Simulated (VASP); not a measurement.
**MnSe: what a Hubbard U does to the moments**

How do the moments of MnSe change with U? The starting structure is a measured crystal structure from the Crystallography Open Database. The reference starts from antiferromagnetic moments, in one pattern that fits into this cell.

Main program and level: VASP 6.6.1; Kohn-Sham DFT with plane waves and PAW; PBEsol, PBEsol+U (Mn d 2 eV), PBEsol+U (Mn d 4 eV) and PBEsol+U (Mn d 6 eV).

The database entry behind the starting cell differs from later determinations by our own check (about 0.4 % short), so it need not match the best structure at ambient conditions.

## (1) Set-up

It takes space group Fm-3m (No. 225, cubic). Conventional cell: a = 5.440 Å, b = 5.440 Å, c = 5.440 Å, α = 90.00°, β = 90.00°, γ = 90.00°. Nearest to Se lie 6 Mn at 2.72 Å. Nearest to Mn lie 6 Se at 2.72 Å. Farther neighbours and most contacts between anions are not listed.

## (2) Run with PBEsol

PBEsol restores the gradient expansion of exchange and is tuned for the cells of solids.

Contents of INCAR:

```
SYSTEM = MnSe
PREC = Accurate
ENCUT = 400
EDIFF = 1E-07
NELM = 200
ISMEAR = 0
SIGMA = 0.05
LREAL = .FALSE.
ALGO = Normal
GGA = PS
NBANDS = 27
ISPIN = 2
MAGMOM = 0 0 4.8 -4.8
LMAXMIX = 4
LORBIT = 11
LWAVE = .FALSE.
LCHARG = .FALSE.
KPAR = 8
LASPH = .TRUE.
```

Contents of POSCAR:

```
MnSe
1.0
    0.0000000000      2.7200000000      2.7200000000
    2.7200000000      0.0000000000      2.7200000000
    5.4400000000      5.4400000000      0.0000000000
Se Mn
2 2
Direct
    0.5000000000      0.5000000000      0.2500000000
    0.5000000000      0.5000000000      0.7500000000
    0.0000000000      0.0000000000      0.0000000000
    0.0000000000      0.0000000000      0.5000000000
```

Contents of KPOINTS:

```
Automatic mesh
0
Gamma
12 12 12
0 0 0
```

The projector-augmented-wave data sets are Se and Mn_pv (PBE family, release 64).

The run is started by

```bash
$ mpirun -np 8 vasp_std
```

The program printed:

```text
[banner, memory and clock lines left out]
running    8 mpi-ranks, on    1 nodes
 distrk:  each k-point on    1 cores,    8 groups
 distr:  one band on    1 cores,    1 groups

 POSCAR found type information on POSCAR SeMn
 POSCAR found :  2 types and       4 ions
|                                                                             |
|           W    W    AA    RRRRR   N    N  II  N    N   GGGG   !!!           |
|           W    W   A  A   R    R  NN   N  II  NN   N  G    G  !!!           |
|           W    W  A    A  R    R  N N  N  II  N N  N  G       !!!           |
|           W WW W  AAAAAA  RRRRR   N  N N  II  N  N N  G  GGG   !            |
|           WW  WW  A    A  R   R   N   NN  II  N   NN  G    G                |
|           W    W  A    A  R    R  N    N  II  N    N   GGGG   !!!           |
|                                                                             |
|     For optimal performance we recommend to set                             |
|       NCORE = 2 up to number-of-cores-per-socket                            |
|     NCORE specifies how many cores store one orbital (NPAR=cpu/NCORE).      |
|     This setting can greatly improve the performance of VASP for DFT.       |
|     The default, NCORE=1 might be grossly inefficient on modern             |
|     multi-core architectures or massively parallel machines. Do your        |
|     Unfortunately you need to use the default for GW and RPA                |
|     calculations (for HF NCORE is supported but not extensively tested      |
|     yet).                                                                   |
|                                                                             |

|                                                                             |
|               ----> ADVICE to this user running VASP <----                  |
|                                                                             |
|     You enforced a specific xc type in the INCAR file but a different       |
|     [... a line on the potential file left out ...]
|     I HOPE YOU KNOW WHAT YOU ARE DOING!                                     |
|                                                                             |

 LDA part: xc-table for (Slater+PW92), standard interpolation
 POSCAR, INCAR and KPOINTS ok, starting setup
 FFT: planning ... GRIDC
 FFT: planning ... GRID_SOFT
 FFT: planning ... GRID
 WAVECAR not read
 entering main loop
       N       E                     dE             d eps       ncg     rms          rms(c)
DAV:   1     0.314103111859E+03    0.31410E+03   -0.18355E+04 23212   0.122E+03
DAV:   2    -0.641991311934E+01   -0.32052E+03   -0.30980E+03 20798   0.361E+02
DAV:   3    -0.295430222512E+02   -0.23123E+02   -0.22690E+02 24223   0.100E+02
DAV:   4    -0.301329031902E+02   -0.58988E+00   -0.58810E+00 23329   0.155E+01
DAV:   5    -0.301402369385E+02   -0.73337E-02   -0.73324E-02 23500   0.208E+00    0.127E+01
DAV:   6    -0.280589105169E+02    0.20813E+01   -0.14784E+01 24067   0.371E+01    0.112E+01
DAV:   7    -0.281800535384E+02   -0.12114E+00   -0.17836E+00 21385   0.132E+01    0.641E+00
DAV:   8    -0.281852293870E+02   -0.51758E-02   -0.13054E-01 24146   0.257E+00    0.348E+00
DAV:   9    -0.281727101184E+02    0.12519E-01   -0.26956E-02 22364   0.165E+00    0.388E-01
DAV:  10    -0.281752883983E+02   -0.25783E-02   -0.64725E-03 21627   0.677E-01    0.193E-01
DAV:  11    -0.281754416006E+02   -0.15320E-03   -0.32560E-04 22420   0.124E-01    0.867E-02
DAV:  12    -0.281754850809E+02   -0.43480E-04   -0.68248E-05 22011   0.484E-02    0.517E-02
DAV:  13    -0.281755020366E+02   -0.16956E-04   -0.38532E-05 21378   0.323E-02    0.169E-02
DAV:  14    -0.281755012861E+02    0.75047E-06   -0.48382E-06 22073   0.119E-02    0.872E-03
DAV:  15    -0.281755011737E+02    0.11242E-06   -0.10528E-06 21978   0.688E-03    0.159E-03
DAV:  16    -0.281755010792E+02    0.94554E-07   -0.57274E-08 11736   0.244E-03
   1 F= -.28175501E+02 E0= -.28175501E+02  d E =-.308547E-17  mag=     0.0000
```

Elapsed: 3.5 min, on 8 MPI ranks of AMD EPYC 7R43, shared host; peak memory 4 GiB.

Lines that name or quote the potential files are left out of all logs, and their timing lines are given in words.

OUTCAR, selected parts (step 2):

```text
ion  position               nearest neighbor table
   1  0.500  0.500  0.250-   3 2.72   3 2.72   4 2.72   3 2.72   4 2.72   4 2.72
   2  0.500  0.500  0.750-   4 2.72   3 2.72   4 2.72   3 2.72   4 2.72   3 2.72
   3  0.000  0.000  0.000-   2 2.72   1 2.72   2 2.72   1 2.72   2 2.72   1 2.72
   4  0.000  0.000  0.500-   1 2.72   1 2.72   2 2.72   1 2.72   2 2.72   2 2.72

  LATTYP: Found a trigonal (rhomboedric) cell.
 ALAT       =     6.6626121004
 COS(alpha) =     0.8333333333

 Subroutine GETGRP returns: Found 12 space group operations
 (whereof 12 operations were pure point group operations)

The static configuration has the point symmetry D_3d.

 Found    189 irreducible k-points:

   k-points           NKPTS =    189   k-points in BZ     NKDIM =    189   number of bands    NBANDS=     27

   dimension x,y,z NGX =    28 NGY =   28 NGZ =   50
   dimension x,y,z NGXF=    56 NGYF=   56 NGZF=  100

   ENCUT  =  400.0 eV  29.40 Ry    5.42 a.u.   6.27  6.27 12.55*2*pi/ulx,y,z

   NELECT =      38.0000    total number of electrons

 k-points in reciprocal lattice and weights: Automatic mesh
   0.00000000  0.00000000  0.00000000       0.001
   0.08333333  0.00000000  0.00000000       0.003
   0.16666667  0.00000000  0.00000000       0.003
   0.25000000  0.00000000  0.00000000       0.003
   0.33333333  0.00000000  0.00000000       0.003
   0.41666667  0.00000000  0.00000000       0.003
   0.50000000  0.00000000  0.00000000       0.002
   0.08333333  0.08333333  0.00000000       0.003
   0.16666667  0.08333333  0.00000000       0.007
[...]
0.00000000  0.00000000  0.50000000       0.001
   0.50000000  0.00000000  0.50000000       0.002

 average (electrostatic) potential at core
       1 -52.8800       2 -52.8800       3 -69.3920       4 -69.3920

 E-fermi :   5.5645

 spin component 1
 k-point     1 :       0.0000    0.0000    0.0000
  band No.  band energies     occupation
    ...
     15       4.0267      1.00000
     16       4.0267      1.00000
     17       4.2104      1.00000
     18       4.2104      1.00000
     19       4.2157      1.00000
     20       6.2695      0.00000
     21       6.2695      0.00000
     22       6.3345      0.00000
     23       7.0324      0.00000
     24       7.7594      0.00000
    ...

 k-point     2 :       0.0833    0.0000    0.0000
  band No.  band energies     occupation
    ...
     15       3.5016      1.00000
     16       3.7021      1.00000
     17       3.7128      1.00000
     18       4.5133      1.00000
     19       4.5691      1.00000
     20       6.2541      0.00000
     21       6.3449      0.00000
     22       6.3550      0.00000
     23       7.3576      0.00000
     24       7.5227      0.00000
    ...

 k-point     3 :       0.1667    0.0000    0.0000
  band No.  band energies     occupation
    ...
     15       2.7744      1.00000
     16       3.1740      1.00000
     17       3.3813      1.00000
     18       4.7378      1.00000
     19       4.7857      1.00000
     20       6.1621      0.00000
     21       6.4348      0.00000
     22       6.5406      0.00000
     23       7.1244      0.00000
     24       7.1389      0.00000
    ...

 k-point     4 :       0.2500    0.0000    0.0000
  band No.  band energies     occupation
    ...
     15       2.5255      1.00000
     16       2.9351      1.00000
     17       3.1662      1.00000
     18       4.7150      1.00000
     19       4.7911      1.00000
     20       6.0524      0.00000
     21       6.5218      0.00000
     22       6.6421      0.00000
     23       7.1226      0.00000
     24       7.2226      0.00000
    ...

 k-point     5 :       0.3333    0.0000    0.0000
  band No.  band energies     occupation
    ...
     15       2.5032      1.00000
     16       2.8652      1.00000
     17       3.0051      1.00000
     18       4.5101      1.00000
     19       4.6983      1.00000
     20       5.9662      0.00000
     21       6.6172      0.00000
     22       6.6571      0.00000
     23       7.3995      0.00000
     24       7.4426      0.00000
    ...

 k-point     6 :       0.4167    0.0000    0.0000
  band No.  band energies     occupation
    ...
     15       2.4851      1.00000
     16       2.8295      1.00000
     17       2.8403      1.00000
     18       4.3070      1.00000
     19       4.6052      1.00000
     20       5.9008      0.00000
     21       6.6797      0.00000
     22       6.7175      0.00000
     23       6.8624      0.00000
     24       7.7468      0.00000
    ...

  Total       -2.7929759     -2.7929759     -2.7929759     -0.0438788      0.0438788      0.0438788
  in kB      -55.5918427    -55.5918427    -55.5918427     -0.8733700      0.8733700      0.8733700
  external PRESSURE =     -55.5918427 kB  Pullay stress =       0.0000000 kB

  energy-cutoff  :      400.00
  volume of cell :       80.49
      direct lattice vectors                 reciprocal lattice vectors
     0.000000000  2.720000000  2.720000000    -0.183823529  0.183823529  0.183823529
     2.720000000  0.000000000  2.720000000     0.183823529 -0.183823529  0.183823529
     5.440000000  5.440000000  0.000000000     0.091911765  0.091911765 -0.091911765

 POSITION                                       TOTAL-FORCE (eV/Angst)
 -----------------------------------------------------------------------------------
      2.72000      2.72000      2.72000         0.000000      0.000000      0.000000
      5.44000      5.44000      2.72000        -0.000000     -0.000000     -0.000000
      0.00000      0.00000      0.00000        -0.000000     -0.000000      0.000000
      2.72000      2.72000      0.00000         0.000000      0.000000      0.000000
 -----------------------------------------------------------------------------------
    total drift:                               -0.000000      0.000000      0.000000

  FREE ENERGIE OF THE ION-ELECTRON SYSTEM (eV)
  ---------------------------------------------------
  free  energy   TOTEN  =       -28.1755010792 eV

  energy  without entropy=      -28.1755010792  energy(sigma->0) =      -28.17550108

 total charge
# of ion       s       p       d       tot
------------------------------------------
    1        1.448   2.383   0.032   3.863
    2        1.448   2.383   0.032   3.863
    3        0.218   6.151   4.951  11.319
    4        0.218   6.151   4.951  11.319
--------------------------------------------------
tot          3.330  17.069   9.966  30.365

 magnetization (x)
# of ion       s       p       d       tot
------------------------------------------
    1        0.000   0.000   0.000   0.000
    2        0.000   0.000   0.000   0.000
    3        0.020   0.016   4.142   4.178
    4       -0.020  -0.016  -4.142  -4.178
--------------------------------------------------
tot          0.000   0.000   0.000   0.000

[... 1 further part left out ...]
```

The PAW data sets were made with PBE, which is usual practice but a small mismatch for other functionals. At this level the cell is under a tension of 5.6 GPa, so at these settings it is away from equilibrium.

PBEsol: the moments inside the Mn spheres have a mean size of 4.18 μB, and the cell carries 0.00 μB, with a gap of 0.57 eV on the mesh.

## (3) Run with PBEsol+U (Mn d 2 eV)

The U is chosen by hand, not computed for this crystal, and pushes the named shell towards whole occupations. Against step 2 the input has LDAU = .TRUE., LDAUTYPE = 2, LDAUL = -1 2, LDAUU = 0 2, LDAUJ = 0 0 and LDAUPRINT = 1.

INCAR: that of step 2 with these lines changed.

```diff
@@ -13,2 +13,9 @@
 MAGMOM = 0 0 4.8 -4.8
+LDAU = .TRUE.
+LDAUTYPE = 2
+LDAUL = -1 2
+LDAUU = 0 2
+LDAUJ = 0 0
+LDAUPRINT = 1
+LASPH = .TRUE.
 LMAXMIX = 4
@@ -18,2 +25 @@
 KPAR = 8
-LASPH = .TRUE.
```

POSCAR is that of step 2.

KPOINTS is that of step 2.

The run is started by

```bash
$ mpirun -np 8 vasp_std
```

The program printed:

```text
[banner, memory and clock lines left out]
running    8 mpi-ranks, on    1 nodes
[...]
[... a notice as in an earlier step ...]

 [... a notice as in an earlier step ...]

 LDA part: xc-table for (Slater+PW92), standard interpolation
 POSCAR, INCAR and KPOINTS ok, starting setup
[...]
entering main loop
       N       E                     dE             d eps       ncg     rms          rms(c)
DAV:   1     0.317908310940E+03    0.31791E+03   -0.18371E+04 23204   0.122E+03
DAV:   2    -0.378348384216E+01   -0.32169E+03   -0.31112E+03 20755   0.362E+02
DAV:   3    -0.269862239454E+02   -0.23203E+02   -0.22801E+02 24229   0.100E+02
DAV:   4    -0.275715037434E+02   -0.58528E+00   -0.58372E+00 23414   0.156E+01
[...]
DAV:  15    -0.268224375930E+02    0.69930E-06   -0.32704E-06 22497   0.744E-03    0.145E-03
DAV:  16    -0.268224378208E+02   -0.22781E-06   -0.13630E-07 14940   0.287E-03    0.120E-03
DAV:  17    -0.268224378491E+02   -0.28295E-07   -0.19652E-08 11295   0.124E-03
   1 F= -.26822438E+02 E0= -.26822438E+02  d E =-.236591E-15  mag=     0.0000
```

It took 2.9 min on 8 MPI ranks; peak memory 4.1 GiB.

From OUTCAR (step 3):

```text
  Total       -1.3988137     -1.3988137     -1.3988137     -0.0466391      0.0466391      0.0466391
  in kB      -27.8422138    -27.8422138    -27.8422138     -0.9283130      0.9283130      0.9283130
  external PRESSURE =     -27.8422138 kB  Pullay stress =       0.0000000 kB

 POSITION                                       TOTAL-FORCE (eV/Angst)
 -----------------------------------------------------------------------------------
      2.72000      2.72000      2.72000        -0.000000     -0.000000      0.000000
      5.44000      5.44000      2.72000         0.000000      0.000000      0.000000
      0.00000      0.00000      0.00000         0.000000     -0.000000     -0.000000
      2.72000      2.72000      0.00000         0.000000      0.000000     -0.000000
 -----------------------------------------------------------------------------------
    total drift:                               -0.000000      0.000000      0.000000

  FREE ENERGIE OF THE ION-ELECTRON SYSTEM (eV)
  ---------------------------------------------------
  free  energy   TOTEN  =       -26.8224378491 eV

  energy  without entropy=      -26.8224378491  energy(sigma->0) =      -26.82243785

 magnetization (x)
# of ion       s       p       d       tot
------------------------------------------
    1        0.000   0.000   0.000   0.000
    2        0.000   0.000   0.000   0.000
    3        0.024   0.019   4.329   4.371
    4       -0.024  -0.019  -4.329  -4.371
--------------------------------------------------
tot         -0.000   0.000   0.000   0.000

[... 2 parts as in an earlier step ...]

[... 1 further part left out ...]
[key lines of the parts left out:]
E-fermi :   5.3295
```

PBEsol+U (Mn d 2 eV): the moments inside the Mn spheres have a mean size of 4.37 μB, and the cell carries 0.00 μB, with a gap of 1.23 eV on the mesh.

## (4) Run with PBEsol+U (Mn d 4 eV)

Against step 2 the input has LDAU = .TRUE., LDAUTYPE = 2, LDAUL = -1 2, LDAUU = 0 4, LDAUJ = 0 0 and LDAUPRINT = 1.

INCAR: that of step 3 with these lines changed.

```diff
@@ -16,3 +16,3 @@
 LDAUL = -1 2
-LDAUU = 0 2
+LDAUU = 0 4
 LDAUJ = 0 0
```

POSCAR is that of step 3.

KPOINTS is that of step 3.

The run is started by

```bash
$ mpirun -np 8 vasp_std
```

The program printed:

```text
[... set-up lines as in an earlier step ...]
 entering main loop
       N       E                     dE             d eps       ncg     rms          rms(c)
DAV:   1     0.321661404917E+03    0.32166E+03   -0.18386E+04 23180   0.122E+03
DAV:   2    -0.133204531344E+01   -0.32299E+03   -0.31256E+03 20793   0.363E+02
DAV:   3    -0.245037574189E+02   -0.23172E+02   -0.22797E+02 24237   0.100E+02
DAV:   4    -0.250756898288E+02   -0.57193E+00   -0.57057E+00 23533   0.156E+01
[...]
DAV:  15    -0.257222373434E+02    0.41341E-06   -0.43108E-06 24727   0.103E-02    0.210E-03
DAV:  16    -0.257222375074E+02   -0.16394E-06   -0.29724E-07 19745   0.379E-03    0.212E-03
DAV:  17    -0.257222375226E+02   -0.15214E-07   -0.14012E-08 11328   0.127E-03
   1 F= -.25722238E+02 E0= -.25722238E+02  d E =-.216363E-26  mag=     0.0000
```

The job ended after 3.3 min (8 MPI ranks; peak memory 4.1 GiB; 26 min of CPU time).

(Part 1 of 2 ends here.)

[Lines on the potential files, build, host, timing and source positions are cut from VASP's logs without a mark.]

[Logs are printed without paths, hosts, clocks, repeated set-up lines and the standing remarks that a program may print on its own settings, such as how far it seeks lower states.]

[Hosts, paths, dates, database ids (printed as entryN), source tags and the programs' standing remarks are cut or masked in the printed files.]
